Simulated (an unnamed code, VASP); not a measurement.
# Cross-check of AlN between VASP and the unnamed code, part 2 of 3

One calculation is typed for both programs; each brings its own data sets. How far apart do they land? The cell is taken from a series of runs on this material, whose earlier steps may have relaxed, scaled, displaced or heated it; both programs get it as it stands.

VASP 6.6.1 and the unnamed code.

So far: The structure; VASP: zone-centre phonons, LDA.

## Step 2: VASP: zone-centre phonons, LDA (continued)

Level of this step: LDA; plane waves and PAW (Al, N) (VASP).

OUTCAR, selected parts (step 2):

```text
ion  position               nearest neighbor table
   1  0.333  0.667  0.999-   4 1.86   4 1.86   4 1.86   3 1.87   2 3.01   2 3.01   2 3.01   2 3.01
                             2 3.01   2 3.01
   2  0.667  0.333  0.499-   3 1.86   3 1.86   3 1.86   4 1.87   1 3.01   1 3.01   1 3.01   1 3.01
                             1 3.01   1 3.01
   3  0.333  0.667  0.381-   2 1.86   2 1.86   2 1.86   1 1.87
   4  0.667  0.333  0.881-   1 1.86   1 1.86   1 1.86   2 1.87

  LATTYP: Found a hexagonal cell.
 ALAT       =     3.0599617622
 C/A-ratio  =     1.5966485339

 Subroutine GETGRP returns: Found 12 space group operations
 (whereof  6 operations were pure point group operations)

The static configuration has the point symmetry C_3v.
 The point group associated with its full space group is C_6v.

 Found     48 irreducible k-points:

   k-points           NKPTS =     48   k-points in BZ     NKDIM =     48   number of bands    NBANDS=     14

   dimension x,y,z NGX =    24 NGY =   24 NGZ =   40
   dimension x,y,z NGXF=    48 NGYF=   48 NGZF=   80

   ENCUT  =  600.0 eV  44.10 Ry    6.64 a.u.   6.11  6.11  9.76*2*pi/ulx,y,z

   NELECT =      16.0000    total number of electrons

 k-points in reciprocal lattice and weights: Automatic mesh
   0.00000000  0.00000000  0.00000000       0.002
   0.11111111  0.00000000  0.00000000       0.012
   0.22222222  0.00000000  0.00000000       0.012
   0.33333333  0.00000000  0.00000000       0.012
   0.44444444  0.00000000  0.00000000       0.012
   0.11111111  0.11111111  0.00000000       0.012
   0.22222222  0.11111111  0.00000000       0.025
   0.33333333  0.11111111  0.00000000       0.025
   0.44444444  0.11111111  0.00000000       0.012
[...]
0.33333333  0.22222222  0.50000000       0.025
   0.33333333  0.33333333  0.50000000       0.004

 average (electrostatic) potential at core
       1 -69.2428       2 -69.2428       3 -59.3166       4 -59.3166

 POSITION                                       TOTAL-FORCE (eV/Angst)
 -----------------------------------------------------------------------------------
     -0.00000      1.76667      4.87917         0.000000     -0.000000     -0.000264
      1.52998      0.88333      2.43633         0.000000     -0.000000     -0.000264
     -0.00000      1.76667      1.86307        -0.000000     -0.000000      0.000264
      1.52998      0.88333      4.30591        -0.000000      0.000000      0.000264
 -----------------------------------------------------------------------------------
    total drift:                               -0.000000     -0.000000      0.000033

 MACROSCOPIC STATIC DIELECTRIC TENSOR (including local field effects in DFT)
 ------------------------------------------------------
           4.342925     0.000000     0.000000
           0.000000     4.342925    -0.000000
          -0.000000     0.000000     4.567708
 ------------------------------------------------------

 PIEZOELECTRIC TENSOR (including local field effects)  for field in x, y, z        (C/m^2)
          XX          YY          ZZ          XY          YZ          ZX
  --------------------------------------------------------------------------------
  x     0.00000    -0.00000    -0.00000     0.00000     0.00000     0.32854
  y     0.00000     0.00000     0.00000    -0.00000     0.32854     0.00000
  z     0.24302     0.24302    -0.34173     0.00000     0.00000     0.00000

 BORN EFFECTIVE CHARGES (including local field effects) (in |e|, cummulative output)
 ---------------------------------------------------------------------------------
 ion    1
    1     2.50528    -0.00000    -0.00000
    2     0.00000     2.50528    -0.00000
    3     0.00000     0.00000     2.67240
 ion    2
    1     2.50528     0.00000    -0.00000
    2     0.00000     2.50528     0.00000
    3     0.00000     0.00000     2.67240
 ion    3
    1    -2.50528     0.00000    -0.00000
    2    -0.00000    -2.50528    -0.00000
    3     0.00000    -0.00000    -2.67240
 ion    4
    1    -2.50528     0.00000     0.00000
    2     0.00000    -2.50528     0.00000
    3     0.00000     0.00000    -2.67240

 Eigenvectors and eigenvalues of the dynamical matrix
 ----------------------------------------------------

   1 f  =   22.776647 THz   143.109896 2PiTHz  759.747178 cm-1    94.196602 meV
             X         Y         Z           dx          dy          dz
     -0.000000  1.766670  4.879171    -0.000000   -0.000000    0.046246
      1.529981  0.883335  2.436329    -0.000000   -0.000000   -0.046246
     -0.000000  1.766670  1.863072     0.000000    0.000000   -0.705593
      1.529981  0.883335  4.305914     0.000000    0.000000    0.705593

   2 f  =   21.442160 THz   134.725065 2PiTHz  715.233472 cm-1    88.677609 meV
             X         Y         Z           dx          dy          dz
     -0.000000  1.766670  4.879171     0.413322   -0.000001   -0.000000
      1.529981  0.883335  2.436329     0.413322   -0.000001   -0.000000
     -0.000000  1.766670  1.863072    -0.573729    0.000002    0.000000
      1.529981  0.883335  4.305914    -0.573729    0.000002    0.000000

   3 f  =   21.442160 THz   134.725065 2PiTHz  715.233472 cm-1    88.677609 meV
             X         Y         Z           dx          dy          dz
     -0.000000  1.766670  4.879171    -0.000001   -0.413322    0.000000
      1.529981  0.883335  2.436329    -0.000001   -0.413322   -0.000000
     -0.000000  1.766670  1.863072     0.000002    0.573729    0.000000
      1.529981  0.883335  4.305914     0.000002    0.573729   -0.000000

   4 f  =   21.213031 THz   133.285407 2PiTHz  707.590559 cm-1    87.730009 meV
             X         Y         Z           dx          dy          dz
     -0.000000  1.766670  4.879171     0.385972   -0.000001   -0.000000
      1.529981  0.883335  2.436329    -0.385972    0.000001   -0.000000
     -0.000000  1.766670  1.863072     0.592474   -0.000001    0.000000
      1.529981  0.883335  4.305914    -0.592474    0.000001    0.000000

   5 f  =   21.213031 THz   133.285407 2PiTHz  707.590559 cm-1    87.730009 meV
             X         Y         Z           dx          dy          dz
     -0.000000  1.766670  4.879171    -0.000001   -0.385972    0.000000
      1.529981  0.883335  2.436329     0.000001    0.385972    0.000000
     -0.000000  1.766670  1.863072    -0.000001   -0.592474   -0.000000
      1.529981  0.883335  4.305914     0.000001    0.592474   -0.000000

   6 f  =   19.548022 THz   122.823846 2PiTHz  652.051833 cm-1    80.844087 meV
             X         Y         Z           dx          dy          dz
     -0.000000  1.766670  4.879171    -0.000000   -0.000000   -0.413341
      1.529981  0.883335  2.436329     0.000000    0.000000   -0.413341
     -0.000000  1.766670  1.863072    -0.000000   -0.000000    0.573716
      1.529981  0.883335  4.305914     0.000000    0.000000    0.573716

   7 f  =   17.086915 THz   107.360251 2PiTHz  569.958120 cm-1    70.665769 meV
             X         Y         Z           dx          dy          dz
     -0.000000  1.766670  4.879171     0.000000   -0.000000   -0.705593
      1.529981  0.883335  2.436329    -0.000000   -0.000000    0.705593
     -0.000000  1.766670  1.863072     0.000000    0.000000   -0.046246
      1.529981  0.883335  4.305914    -0.000000    0.000000    0.046246

   8 f  =    7.167752 THz    45.036314 2PiTHz  239.090470 cm-1    29.643427 meV
             X         Y         Z           dx          dy          dz
     -0.000000  1.766670  4.879171     0.592474   -0.000009    0.000000
      1.529981  0.883335  2.436329    -0.592474    0.000009    0.000000
     -0.000000  1.766670  1.863072    -0.385972    0.000006    0.000000
      1.529981  0.883335  4.305914     0.385972   -0.000006    0.000000

   9 f  =    7.167752 THz    45.036314 2PiTHz  239.090470 cm-1    29.643427 meV
             X         Y         Z           dx          dy          dz
     -0.000000  1.766670  4.879171     0.000009    0.592474    0.000000
      1.529981  0.883335  2.436329    -0.000009   -0.592474   -0.000000
     -0.000000  1.766670  1.863072    -0.000006   -0.385972    0.000000
      1.529981  0.883335  4.305914     0.000006    0.385972    0.000000

  10 f/i=    0.000740 THz     0.004648 2PiTHz    0.024677 cm-1     0.003060 meV
             X         Y         Z           dx          dy          dz
     -0.000000  1.766670  4.879171     0.509487    0.263796    0.000000
      1.529981  0.883335  2.436329     0.509487    0.263796    0.000000
     -0.000000  1.766670  1.863072     0.367041    0.190042    0.000000
      1.529981  0.883335  4.305914     0.367041    0.190042    0.000000

  11 f/i=    0.000740 THz     0.004648 2PiTHz    0.024677 cm-1     0.003060 meV
             X         Y         Z           dx          dy          dz
     -0.000000  1.766670  4.879171    -0.263796    0.509487    0.000000
      1.529981  0.883335  2.436329    -0.263796    0.509487    0.000000
     -0.000000  1.766670  1.863072    -0.190042    0.367041    0.000000
      1.529981  0.883335  4.305914    -0.190042    0.367041    0.000000

  12 f/i=    0.001303 THz     0.008187 2PiTHz    0.043462 cm-1     0.005389 meV
             X         Y         Z           dx          dy          dz
     -0.000000  1.766670  4.879171    -0.000000   -0.000000    0.573716
      1.529981  0.883335  2.436329    -0.000000   -0.000000    0.573716
     -0.000000  1.766670  1.863072    -0.000000   -0.000000    0.413341
      1.529981  0.883335  4.305914    -0.000000   -0.000000    0.413341

 MACROSCOPIC STATIC DIELECTRIC TENSOR IONIC CONTRIBUTION
 ------------------------------------------------------
           3.306369     0.000000     0.000000
           0.000000     3.306369    -0.000000
           0.000000    -0.000000     4.526498
 ------------------------------------------------------

 ELASTIC MODULI CONTR FROM IONIC RELAXATION (kBar)
 Direction    XX          YY          ZZ          XY          YZ          ZX
 --------------------------------------------------------------------------------
 XX        -985.0575    443.3385    600.3988      0.0000     -0.0000      0.0000
 YY         443.3385   -985.0575    600.3988     -0.0000      0.0000     -0.0000
 ZZ         600.3988    600.3988  -1330.8695      0.0000     -0.0000      0.0000
 XY           0.0000     -0.0000      0.0000   -714.1980     -0.0000     -0.0000
 YZ          -0.0000      0.0000     -0.0000     -0.0000   -187.6831     -0.0000
 ZX           0.0000     -0.0000      0.0000     -0.0000     -0.0000   -198.7181
 --------------------------------------------------------------------------------

 PIEZOELECTRIC TENSOR IONIC CONTR  for field in x, y, z        (C/m^2)
          XX          YY          ZZ          XY          YZ          ZX
  --------------------------------------------------------------------------------
  x     0.00000    -0.00000     0.00000    -0.00000    -0.00000    -0.76272
  y     0.00000     0.00000    -0.00000    -0.00000    -0.74124    -0.00000
  z    -1.04190    -1.04190     2.30952    -0.00000     0.00000    -0.00000
```

Energies printed during the response cycles are not total energies of the cell.

(Part 2 of 3 ends here.)

[Lines on the potential files, build, host, timing and source positions are cut from VASP's logs without a mark.]

[Logs are printed without paths, hosts, clocks, repeated set-up lines and the standing remarks that a program may print on its own settings, such as how far it seeks lower states.]

[Hosts, paths, dates, database ids (printed as entryN), source tags and the programs' standing remarks are cut or masked in the printed files.]

[VASP runs that did not converge can be left out without a line of their own.]
